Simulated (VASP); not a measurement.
NdSnAu, 6 atoms in the cell. Symmetry: P-3m1, No. 164, trigonal system. The conventional cell has a = 4.839 Å, b = 4.839 Å, c = 7.884 Å, α = 90.00°, β = 90.00°, γ = 120.00°. Au (site symmetry 3m) has 3 Au at 2.81 Å and 3 Nd at 3.19 Å as nearest neighbours. Around Nd (site symmetry 3m) lie 6 Au at 3.19 to 3.36 Å and 3 Sn at 3.30 Å and 1 Nd at 3.42 Å. Sn (site symmetry 3m) is surrounded by 3 Sn at 2.96 Å and 3 Nd at 3.30 Å and 1 Au at 3.30 Å. The cell comes from a database or a generator and needn't be the stable form of this composition.

- Program: VASP 6.6.1
- Task: single point
- Functional: PBE
- Potentials or basis: VASP PAW PBE potentials, release 64 (Au, Nd, Sn_d)
- Cutoff: 520 eV
- k mesh: 6 × 6 × 4
- Occupations: fermi-dirac, width 0.05 eV
- Spin: collinear spin, ferromagnetic start
- Starting moments: [0.0, 0.0, 3.0, 3.0, 0.0, 0.0] μB
- Further INCAR settings: ALGO = Normal; EDIFF = 1e-07; NBANDS = 52

Potentials or basis: VASP PAW PBE potentials, release 64 (Au, Nd, Sn_d).

Run with:

```bash
$ cat potpaw_PBE.64/Au/POTCAR potpaw_PBE.64/Nd/POTCAR potpaw_PBE.64/Sn_d/POTCAR > POTCAR
$ mpirun -np 1 vasp_std > vasp.out
```

Hardware: 1 thread of Intel(R) Xeon(R) Platinum 8488C (Sapphire Rapids) (shared host).

Task: How long does it take, and how much memory?

Result: Wall time 22 min on 1 thread of Intel(R) Xeon(R) Platinum 8488C (Sapphire Rapids), on a shared host, peak memory 0.52 GiB. Counts: scf iterations 30, k points 24.
